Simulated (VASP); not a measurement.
**A single sheet of Bi2Se3: what the settings do to the work function**

Wanted: the error that each setting leaves in the work function or ionisation potential of a single sheet of Bi2Se3.

Program: VASP 6.6.1. Level of theory: PBE; plane waves and PAW (Se, Bi), in the first sound run; inputs show where later runs differ. Results are calculated unless marked as measured.

## Step 1: Set-up

The cell holds 5 atoms: 3 Se and 2 Bi. Cell: a = 4.143 Å, b = 4.143 Å, c = 21.966 Å, α = 90.0°, β = 90.0°, γ = 120.0°. It derives from Bi2Se3 (Paraguanajuatite). 1 sheet cut from a layered arrangement of the crystal. Vacuum lies along c.

Structure file:

```xyz
5
Lattice="4.1430 0.0000 0.0000 -2.0715 3.5879 0.0000 0.0000 0.0000 21.9662" Properties=species:S:1:pos:R:3
Se    0.0000    2.3920   14.4662
Se    2.0715    1.1960   10.9831
Se    0.0000    0.0000    7.5000
Bi    0.0000    0.0000   12.9151
Bi    0.0000    2.3920    9.0511
```

## Step 2: The base run

The base run sets the number that all others are held against.

Contents of INCAR:

```
SYSTEM = Bi2Se3
PREC = Normal
ENCUT = 350
EDIFF = 1E-06
NELM = 120
ISMEAR = 0
SIGMA = 0.05
LREAL = .FALSE.
ALGO = Normal
GGA = PE
NBANDS = 20
LORBIT = 11
LWAVE = .FALSE.
LCHARG = .FALSE.
KPAR = 4
LASPH = .TRUE.
IDIPOL = 3
LDIPOL = .TRUE.
DIPOL = 0.5 0.5 0.5
LVHAR = .TRUE.
LVACPOTAV = .TRUE.
NEDOS = 1500
```

Contents of POSCAR:

```
Bi2Se3
1.0
    4.1430000000      0.0000000000      0.0000000000
   -2.0715000000      3.5879432480      0.0000000000
    0.0000000000      0.0000000000     21.9661842666
Se Bi
3 2
Direct
    0.3333333330      0.6666666670      0.6585660980
    0.6666666670      0.3333333330      0.5000000000
    0.0000000000      0.0000000000      0.3414339020
    0.0000000000      0.0000000000      0.5879522560
    0.3333333330      0.6666666670      0.4120477440
```

Contents of KPOINTS:

```
Automatic mesh
0
Gamma
9 9 1
0 0 0
```

Potentials, in the order of the species: Se and Bi (PBE family, release 64).

Started as:

```sh
$ mpirun -np 4 vasp_std
```

The log of the run:

```text
[banner, memory and clock lines left out]
running    4 mpi-ranks, on    1 nodes
 distrk:  each k-point on    1 cores,    4 groups
 distr:  one band on    1 cores,    1 groups

 POSCAR found type information on POSCAR SeBi
 POSCAR found :  2 types and       5 ions
 LDA part: xc-table for (Slater+PW92), standard interpolation
 POSCAR, INCAR and KPOINTS ok, starting setup
 FFT: planning ... GRIDC
 FFT: planning ... GRID_SOFT
 FFT: planning ... GRID
 WAVECAR not read
 entering main loop
       N       E                     dE             d eps       ncg     rms          rms(c)
DAV:   1     0.169925396304E+03    0.16993E+03   -0.75980E+03   480   0.755E+02
DAV:   2     0.139380588151E+01   -0.16853E+03   -0.16459E+03   764   0.158E+02
DAV:   3    -0.202247738526E+02   -0.21619E+02   -0.21356E+02   572   0.648E+01
DAV:   4    -0.210405799956E+02   -0.81581E+00   -0.81318E+00   708   0.142E+01
DAV:   5    -0.210524331248E+02   -0.11853E-01   -0.11837E-01   640   0.157E+00    0.662E+00
DAV:   6    -0.201907033868E+02    0.86173E+00   -0.22846E+00   512   0.642E+00    0.364E+00
DAV:   7    -0.201909113674E+02   -0.20798E-03   -0.47978E-01   556   0.360E+00    0.215E+00
DAV:   8    -0.202020939682E+02   -0.11183E-01   -0.80589E-02   536   0.138E+00    0.642E-01
DAV:   9    -0.201994834242E+02    0.26105E-02   -0.75221E-03   616   0.666E-01    0.269E-01
DAV:  10    -0.201998480443E+02   -0.36462E-03   -0.42503E-03   540   0.335E-01    0.125E-01
DAV:  11    -0.201997683412E+02    0.79703E-04   -0.53507E-04   552   0.116E-01    0.757E-02
DAV:  12    -0.201998343012E+02   -0.65960E-04   -0.11005E-04   580   0.580E-02    0.157E-02
DAV:  13    -0.201998575267E+02   -0.23226E-04   -0.10264E-05   600   0.153E-02    0.120E-02
DAV:  14    -0.201999123763E+02   -0.54850E-04   -0.57387E-06   580   0.119E-02    0.672E-03
DAV:  15    -0.201999173802E+02   -0.50039E-05   -0.65636E-07   348   0.456E-03    0.261E-03
DAV:  16    -0.201999599495E+02   -0.42569E-04   -0.20655E-06   468   0.529E-03    0.277E-03
DAV:  17    -0.201999650732E+02   -0.51237E-05   -0.13230E-07   348   0.168E-03    0.245E-03
DAV:  18    -0.201999767996E+02   -0.11726E-04   -0.33487E-07   392   0.236E-03    0.696E-04
DAV:  19    -0.201999795640E+02   -0.27644E-05   -0.62224E-08   332   0.112E-03    0.761E-04
DAV:  20    -0.201999798629E+02   -0.29894E-06   -0.19058E-08   288   0.682E-04
|                                                                             |
|           W    W    AA    RRRRR   N    N  II  N    N   GGGG   !!!           |
|           W    W   A  A   R    R  NN   N  II  NN   N  G    G  !!!           |
|           W    W  A    A  R    R  N N  N  II  N N  N  G       !!!           |
|           W WW W  AAAAAA  RRRRR   N  N N  II  N  N N  G  GGG   !            |
|           WW  WW  A    A  R   R   N   NN  II  N   NN  G    G                |
|           W    W  A    A  R    R  N    N  II  N    N   GGGG   !!!           |
|                                                                             |
|     Did not find any points to average over, which means that no vacuum     |
|     field-free region was found. Please increase the size of  your cell     |
|     in the dimension of the dipole correction to obtain accurate            |
|     workfunction values.                                                    |
|                                                                             |

   1 F= -.20199980E+02 E0= -.20199980E+02  d E =-.265783E-11
```

It took 8 s on 4 MPI ranks of Intel Xeon 6975P-C (Granite Rapids), shared host; peak memory 0.87 GiB.

Lines that name or quote the potential files are left out of all logs, and their timing lines are given in words.

Parts of OUTCAR (step 2):

```text
ion  position               nearest neighbor table
   1  0.333  0.667  0.659-   4 2.85   4 2.85   4 2.85
   2  0.667  0.333  0.500-   5 3.07   4 3.07   5 3.07   4 3.07   4 3.07   5 3.07
   3  0.000  0.000  0.341-   5 2.85   5 2.85   5 2.85
   4  0.000  0.000  0.588-   1 2.85   1 2.85   1 2.85   2 3.07   2 3.07   2 3.07
   5  0.333  0.667  0.412-   3 2.85   3 2.85   3 2.85   2 3.07   2 3.07   2 3.07

  LATTYP: Found a hexagonal cell.
 ALAT       =     4.1430000000
 C/A-ratio  =     5.3019995816

 Subroutine GETGRP returns: Found 12 space group operations
 (whereof  6 operations were pure point group operations)

The static configuration has the point symmetry C_3v.
 The point group associated with its full space group is D_3d.

 Found     12 irreducible k-points:

   k-points           NKPTS =     12   k-points in BZ     NKDIM =     12   number of bands    NBANDS=     20

   dimension x,y,z NGX =    20 NGY =   20 NGZ =  108
   dimension x,y,z NGXF=    40 NGYF=   40 NGZF=  216

   ENCUT  =  350.0 eV  25.72 Ry    5.07 a.u.   6.32  6.32 33.51*2*pi/ulx,y,z

   NELECT =      28.0000    total number of electrons

 k-points in reciprocal lattice and weights: Automatic mesh
   0.00000000  0.00000000  0.00000000       0.012
   0.11111111  0.00000000  0.00000000       0.074
   0.22222222 -0.00000000  0.00000000       0.074
   0.33333333 -0.00000000  0.00000000       0.074
   0.44444444 -0.00000000  0.00000000       0.074
   0.11111111  0.11111111  0.00000000       0.074
   0.22222222  0.11111111  0.00000000       0.148
   0.33333333  0.11111111  0.00000000       0.148
   0.44444444  0.11111111  0.00000000       0.074
   0.22222222  0.22222222  0.00000000       0.074
   0.33333333  0.22222222  0.00000000       0.148
   0.33333333  0.33333333  0.00000000       0.025

 dipolmoment           0.000000      0.000000      0.000003 electrons x Angstroem

 average (electrostatic) potential at core
       1 -59.1391       2 -59.0799       3 -59.1392       4 -68.6662       5 -68.6663

 E-fermi :  -1.4808

 k-point     1 :       0.0000    0.0000    0.0000
  band No.  band energies     occupation
    ...
     10      -2.7804      2.00000
     11      -2.4149      2.00000
     12      -2.3744      2.00000
     13      -2.3744      2.00000
     14      -2.1188      2.00000
     15      -0.8353      0.00000
     16       0.4607      0.00000
     17       0.4607      0.00000
     18       0.9520      0.00000
     19       1.4597      0.00000
    ...

 k-point     2 :       0.1111    0.0000    0.0000
  band No.  band energies     occupation
    ...
     10      -2.9269      2.00000
     11      -2.9254      2.00000
     12      -2.3187      2.00000
     13      -1.9731      2.00000
     14      -1.7929      2.00000
     15      -0.2812      0.00000
     16       0.3535      0.00000
     17       0.6548      0.00000
     18       1.0862      0.00000
     19       1.6442      0.00000
    ...

 k-point     3 :       0.2222   -0.0000    0.0000
  band No.  band energies     occupation
    ...
     10      -3.2822      2.00000
     11      -2.9108      2.00000
     12      -2.4529      2.00000
     13      -2.3385      2.00000
     14      -1.7074      2.00000
     15      -0.0171      0.00000
     16       0.9514      0.00000
     17       0.9862      0.00000
     18       1.5387      0.00000
     19       2.0761      0.00000
    ...

  Total        1.5790618      1.5790618      1.4414906      0.0000000      0.0000000     -0.0000000
  in kB        7.7480889      7.7480889      7.0730591      0.0000000      0.0000000     -0.0000000
  external PRESSURE =       7.5230790 kB  Pullay stress =       0.0000000 kB

  energy-cutoff  :      350.00
  volume of cell :      326.52
      direct lattice vectors                 reciprocal lattice vectors
     4.143000000  0.000000000  0.000000000     0.241370987  0.139355604  0.000000000
    -2.071500000  3.587943248  0.000000000     0.000000000  0.278711209  0.000000000
     0.000000000  0.000000000 21.966184267     0.000000000  0.000000000  0.045524520

 POSITION                                       TOTAL-FORCE (eV/Angst)
 -----------------------------------------------------------------------------------
     -0.00000      2.39196     14.46618         0.000000      0.000000      0.248222
      2.07150      1.19598     10.98309        -0.000000     -0.000000      0.000000
      0.00000      0.00000      7.50000         0.000000     -0.000000     -0.248222
      0.00000      0.00000     12.91507        -0.000000      0.000000     -0.070671
     -0.00000      2.39196      9.05112         0.000000     -0.000000      0.070671
 -----------------------------------------------------------------------------------
    total drift:                                0.000000      0.000000      0.000120

  FREE ENERGIE OF THE ION-ELECTRON SYSTEM (eV)
  ---------------------------------------------------
  free  energy   TOTEN  =       -20.1999798629 eV

  energy  without entropy=      -20.1999798629  energy(sigma->0) =      -20.19997986

 vacuum level on the upper side and lower side of the slab         4.248         4.248

 total charge
# of ion       s       p       d       tot
------------------------------------------
    1        1.483   2.283   0.019   3.785
    2        1.470   2.330   0.020   3.820
    3        1.483   2.283   0.019   3.785
    4        1.828   1.521   0.156   3.504
    5        1.828   1.521   0.156   3.504
--------------------------------------------------
tot          8.091   9.938   0.370  18.399

[... 3 further parts left out ...]
```

The gap is read on the k-mesh alone, so it is an upper bound where the band edges lie off the mesh. The data set Bi keeps the semicore shell frozen, which is cheaper and a little less accurate.

This step gave:

```
electronic cycles                                 : 20
electrons                                         : 28
free energy (TOTEN)                               : -20.20 eV
Fermi energy                                      : -1.481 eV
metallic                                          : no
dipole moment                                     : 0, 0, 3.00e-6 e·Å
vacuum levels                                     : 4.248, 4.248 eV
ionisation potentials of the upper and lower face : 5.955, 5.955 eV
electron affinities of the upper and lower face   : 5.083, 5.083 eV
highest filled level below the vacuum             : 5.955 eV
gap on the k-mesh                                 : 0.8721 eV
least direct gap on the k-mesh                    : 1.283 eV
```

Zero at the Fermi level. The planar average of the electrostatic potential by height:

| height (Å) | planar average of the electrostatic potential (eV) |
| --- | --- |
| 0 | 5.73 |
| 1 | 5.73 |
| 2 | 5.73 |
| 3 | 5.73 |
| 4 | 5.73 |
| 5 | 5.71 |
| 6 | 5.31 |
| 7 | -1.81 |
| 8 | -5.33 |
| 9 | -10.0 |
| 10 | -1.30 |
| 11 | -4.52 |
| 12 | -1.56 |
| 13 | -9.99 |
| 14 | -5.35 |
| 15 | -1.36 |
| 16 | 5.35 |
| 17 | 5.71 |
| 18 | 5.73 |
| 19 | 5.73 |
| 20 | 5.73 |
| 21 | 5.73 |

Density of states in the PAW spheres, an atom over height of the layer and energy from the Fermi level.

Values in states/eV, 22 rows by 5 columns, each cell a mean:
```
0.00 0.00 0.00 0.00 0.00
0.03 0.01 0.03 0.01 0.03
0.81 0.30 0.74 0.30 0.81
0.69 0.25 0.96 0.25 0.69
0.75 0.17 1.09 0.17 0.75
0.61 0.31 0.40 0.31 0.61
0.58 0.44 0.29 0.44 0.58
0.72 0.61 0.38 0.61 0.72
0.57 0.61 0.45 0.61 0.57
0.40 0.50 0.40 0.50 0.40
0.40 0.58 0.51 0.58 0.40
0.11 0.24 0.27 0.24 0.11
0.11 0.24 0.26 0.24 0.11
0.10 0.23 0.24 0.23 0.10
0.01 0.02 0.02 0.02 0.01
0.00 0.00 0.00 0.00 0.00
0.00 0.00 0.00 0.00 0.00
0.00 0.00 0.00 0.00 0.00
0.00 0.00 0.00 0.00 0.00
0.00 0.00 0.00 0.00 0.00
0.00 0.00 0.00 0.00 0.00
0.00 0.00 0.00 0.00 0.00
```
Columns: height of the layer (Å) from 7.5 to 14.5 (not evenly spaced); rows upwards: energy from the Fermi level (eV) from -7.9 to 0.5.

Force by atom:

| atom | x (eV/Å) | y (eV/Å) | z (eV/Å) | size |
| --- | --- | --- | --- | --- |
| Se1 | 0.000 | 0.000 | 0.248 | 0.248 |
| Se2 | 0.000 | 0.000 | 0.000 | 0.000 |
| Se3 | 0.000 | 0.000 | -0.248 | 0.248 |
| Bi4 | 0.000 | 0.000 | -0.071 | 0.071 |
| Bi5 | 0.000 | 0.000 | 0.071 | 0.071 |

The highest filled level lies 5.96 eV below the vacuum at the upper face.

The map of layer states is cut here 0.5 eV above the Fermi level, so it leaves out the states above that.

## Step 3: Another mesh, mesh points along a 3, k-mesh 3×3×1

The mesh decides how well the Fermi level or the band edge is found.

INCAR: that of step 2 with these lines changed.

```diff
@@ -14,3 +14,3 @@
 LCHARG = .FALSE.
-KPAR = 4
+NCORE = 4
 LASPH = .TRUE.
@@ -21,2 +21 @@
 LVACPOTAV = .TRUE.
-NEDOS = 1500
```

POSCAR is that of step 2.

Contents of KPOINTS:

```
Automatic mesh
0
Gamma
3 3 1
0 0 0
```

Started as:

```sh
$ mpirun -np 4 vasp_std
```

The log of the run:

```text
[banner, memory and clock lines left out]
running    4 mpi-ranks, on    1 nodes
 distrk:  each k-point on    4 cores,    1 groups
 distr:  one band on    4 cores,    1 groups

 POSCAR found type information on POSCAR SeBi
 POSCAR found :  2 types and       5 ions
 LDA part: xc-table for (Slater+PW92), standard interpolation
 POSCAR, INCAR and KPOINTS ok, starting setup
 FFT: planning ... GRIDC
 FFT: planning ... GRID_SOFT
 FFT: planning ... GRID
 WAVECAR not read
 entering main loop
       N       E                     dE             d eps       ncg     rms          rms(c)
DAV:   1     0.163675357583E+03    0.16368E+03   -0.73251E+03   120   0.739E+02
DAV:   2    -0.216244884734E+01   -0.16584E+03   -0.16316E+03   204   0.157E+02
DAV:   3    -0.204537470284E+02   -0.18291E+02   -0.18141E+02   144   0.614E+01
DAV:   4    -0.210272201212E+02   -0.57347E+00   -0.57193E+00   172   0.120E+01
DAV:   5    -0.210403211358E+02   -0.13101E-01   -0.13096E-01   168   0.151E+00    0.657E+00
DAV:   6    -0.201745061183E+02    0.86582E+00   -0.24716E+00   124   0.645E+00    0.360E+00
DAV:   7    -0.201757014145E+02   -0.11953E-02   -0.47536E-01   136   0.356E+00    0.211E+00
DAV:   8    -0.201871178496E+02   -0.11416E-01   -0.80167E-02   132   0.133E+00    0.616E-01
DAV:   9    -0.201844599047E+02    0.26579E-02   -0.72720E-03   148   0.675E-01    0.258E-01
DAV:  10    -0.201848462672E+02   -0.38636E-03   -0.45957E-03   132   0.321E-01    0.123E-01
DAV:  11    -0.201847611470E+02    0.85120E-04   -0.50637E-04   132   0.117E-01    0.706E-02
DAV:  12    -0.201848238405E+02   -0.62693E-04   -0.13112E-04   140   0.637E-02    0.145E-02
DAV:  13    -0.201848391579E+02   -0.15317E-04   -0.99007E-06   148   0.149E-02    0.112E-02
DAV:  14    -0.201848946054E+02   -0.55447E-04   -0.58834E-06   136   0.122E-02    0.946E-03
DAV:  15    -0.201848951782E+02   -0.57288E-06   -0.12068E-06    72   0.582E-03
 [... a notice as in an earlier step ...]

   1 F= -.20184895E+02 E0= -.20184895E+02  d E =-.223707E-11
```

It took 3.2 s on 4 MPI ranks; peak memory 0.48 GiB; 11 s of CPU time.

Parts of OUTCAR (step 3):

```text
 Found      3 irreducible k-points:

   k-points           NKPTS =      3   k-points in BZ     NKDIM =      3   number of bands    NBANDS=     20

   NELECT =      28.0000    total number of electrons

 E-fermi :  -1.7222

 k-point     1 :       0.0000    0.0000    0.0000
  band No.  band energies     occupation
    ...
     10      -2.7655      2.00000
     11      -2.4157      2.00000
     12      -2.3730      2.00000
     13      -2.3730      2.00000
     14      -2.1153      2.00000
     15      -0.8324      0.00000
     16       0.4625      0.00000
     17       0.4625      0.00000
     18       0.9392      0.00000
     19       1.4653      0.00000
    ...

 k-point     2 :       0.3333    0.0000    0.0000
  band No.  band energies     occupation
    ...
     10      -3.6079      2.00000
     11      -3.1853      2.00000
     12      -2.7646      2.00000
     13      -2.4292      2.00000
     14      -1.9612      2.00000
     15      -0.0007      0.00000
     16       1.1514      0.00000
     17       1.3261      0.00000
     18       1.7740      0.00000
     19       2.5074      0.00000
    ...

  Total        1.6900122      1.6900122      0.6716009     -0.0000000      0.0000000      0.0000000
  in kB        8.2924964      8.2924964      3.2953893     -0.0000000      0.0000000      0.0000000
  external PRESSURE =       6.6267940 kB  Pullay stress =       0.0000000 kB

 POSITION                                       TOTAL-FORCE (eV/Angst)
 -----------------------------------------------------------------------------------
     -0.00000      2.39196     14.46618        -0.000000      0.000000      0.032106
      2.07150      1.19598     10.98309         0.000000     -0.000000      0.000000
      0.00000      0.00000      7.50000         0.000000     -0.000000     -0.032106
      0.00000      0.00000     12.91507         0.000000     -0.000000      0.120826
     -0.00000      2.39196      9.05112        -0.000000      0.000000     -0.120826
 -----------------------------------------------------------------------------------
    total drift:                                0.000000      0.000000      0.000100

  FREE ENERGIE OF THE ION-ELECTRON SYSTEM (eV)
  ---------------------------------------------------
  free  energy   TOTEN  =       -20.1848951782 eV

  energy  without entropy=      -20.1848951782  energy(sigma->0) =      -20.18489518

 vacuum level on the upper side and lower side of the slab         4.243         4.243

 total charge
# of ion       s       p       d       tot
------------------------------------------
    1        1.484   2.281   0.019   3.784
    2        1.464   2.335   0.020   3.820
    3        1.484   2.281   0.019   3.784
    4        1.824   1.522   0.158   3.505
    5        1.824   1.522   0.158   3.505
--------------------------------------------------
tot          8.080   9.942   0.375  18.397

[... 8 parts as in an earlier step ...]

[... 3 further parts left out ...]
```

A gap read on the k-mesh alone can miss the band edges.

Numbers from this step:

```yaml
electronic_cycles: 15
free_energy_toten: -20.18 eV
fermi_energy: -1.722 eV
vacuum_levels: 4.243, 4.243 eV
ionisation_potentials_of_the_upper_and_lower_face: 6.204, 6.204 eV
electron_affinities_of_the_upper_and_lower_face: 5.075, 5.075 eV
highest_filled_level_below_the_vacuum: 6.204 eV
gap_on_the_k_mesh: 1.129 eV
```

Force by atom:

| atom | x (eV/Å) | y (eV/Å) | z (eV/Å) | size |
| --- | --- | --- | --- | --- |
| Se1 | 0.000 | 0.000 | 0.032 | 0.032 |
| Se2 | 0.000 | 0.000 | 0.000 | 0.000 |
| Se3 | 0.000 | 0.000 | -0.032 | 0.032 |
| Bi4 | 0.000 | 0.000 | 0.121 | 0.121 |
| Bi5 | 0.000 | 0.000 | -0.121 | 0.121 |

Against the base run its depth below the vacuum changes by +0.25 eV and the energy by +3.0 meV an atom.

(Part 1 of 5 ends here.)

[Lines on the potential files, build, host, timing and source positions are cut from VASP's logs without a mark.]

[Logs are printed without paths, hosts, clocks, repeated set-up lines and the standing remarks that a program may print on its own settings, such as how far it seeks lower states.]

[Hosts, paths, dates, database ids (printed as entryN), source tags and the programs' standing remarks are cut or masked in the printed files.]

[Runs that stopped without an error message from VASP are left out.]

[In band tables of VASP the shares of atoms and orbitals are scaled to a sum of 1 inside the atoms' spheres.]
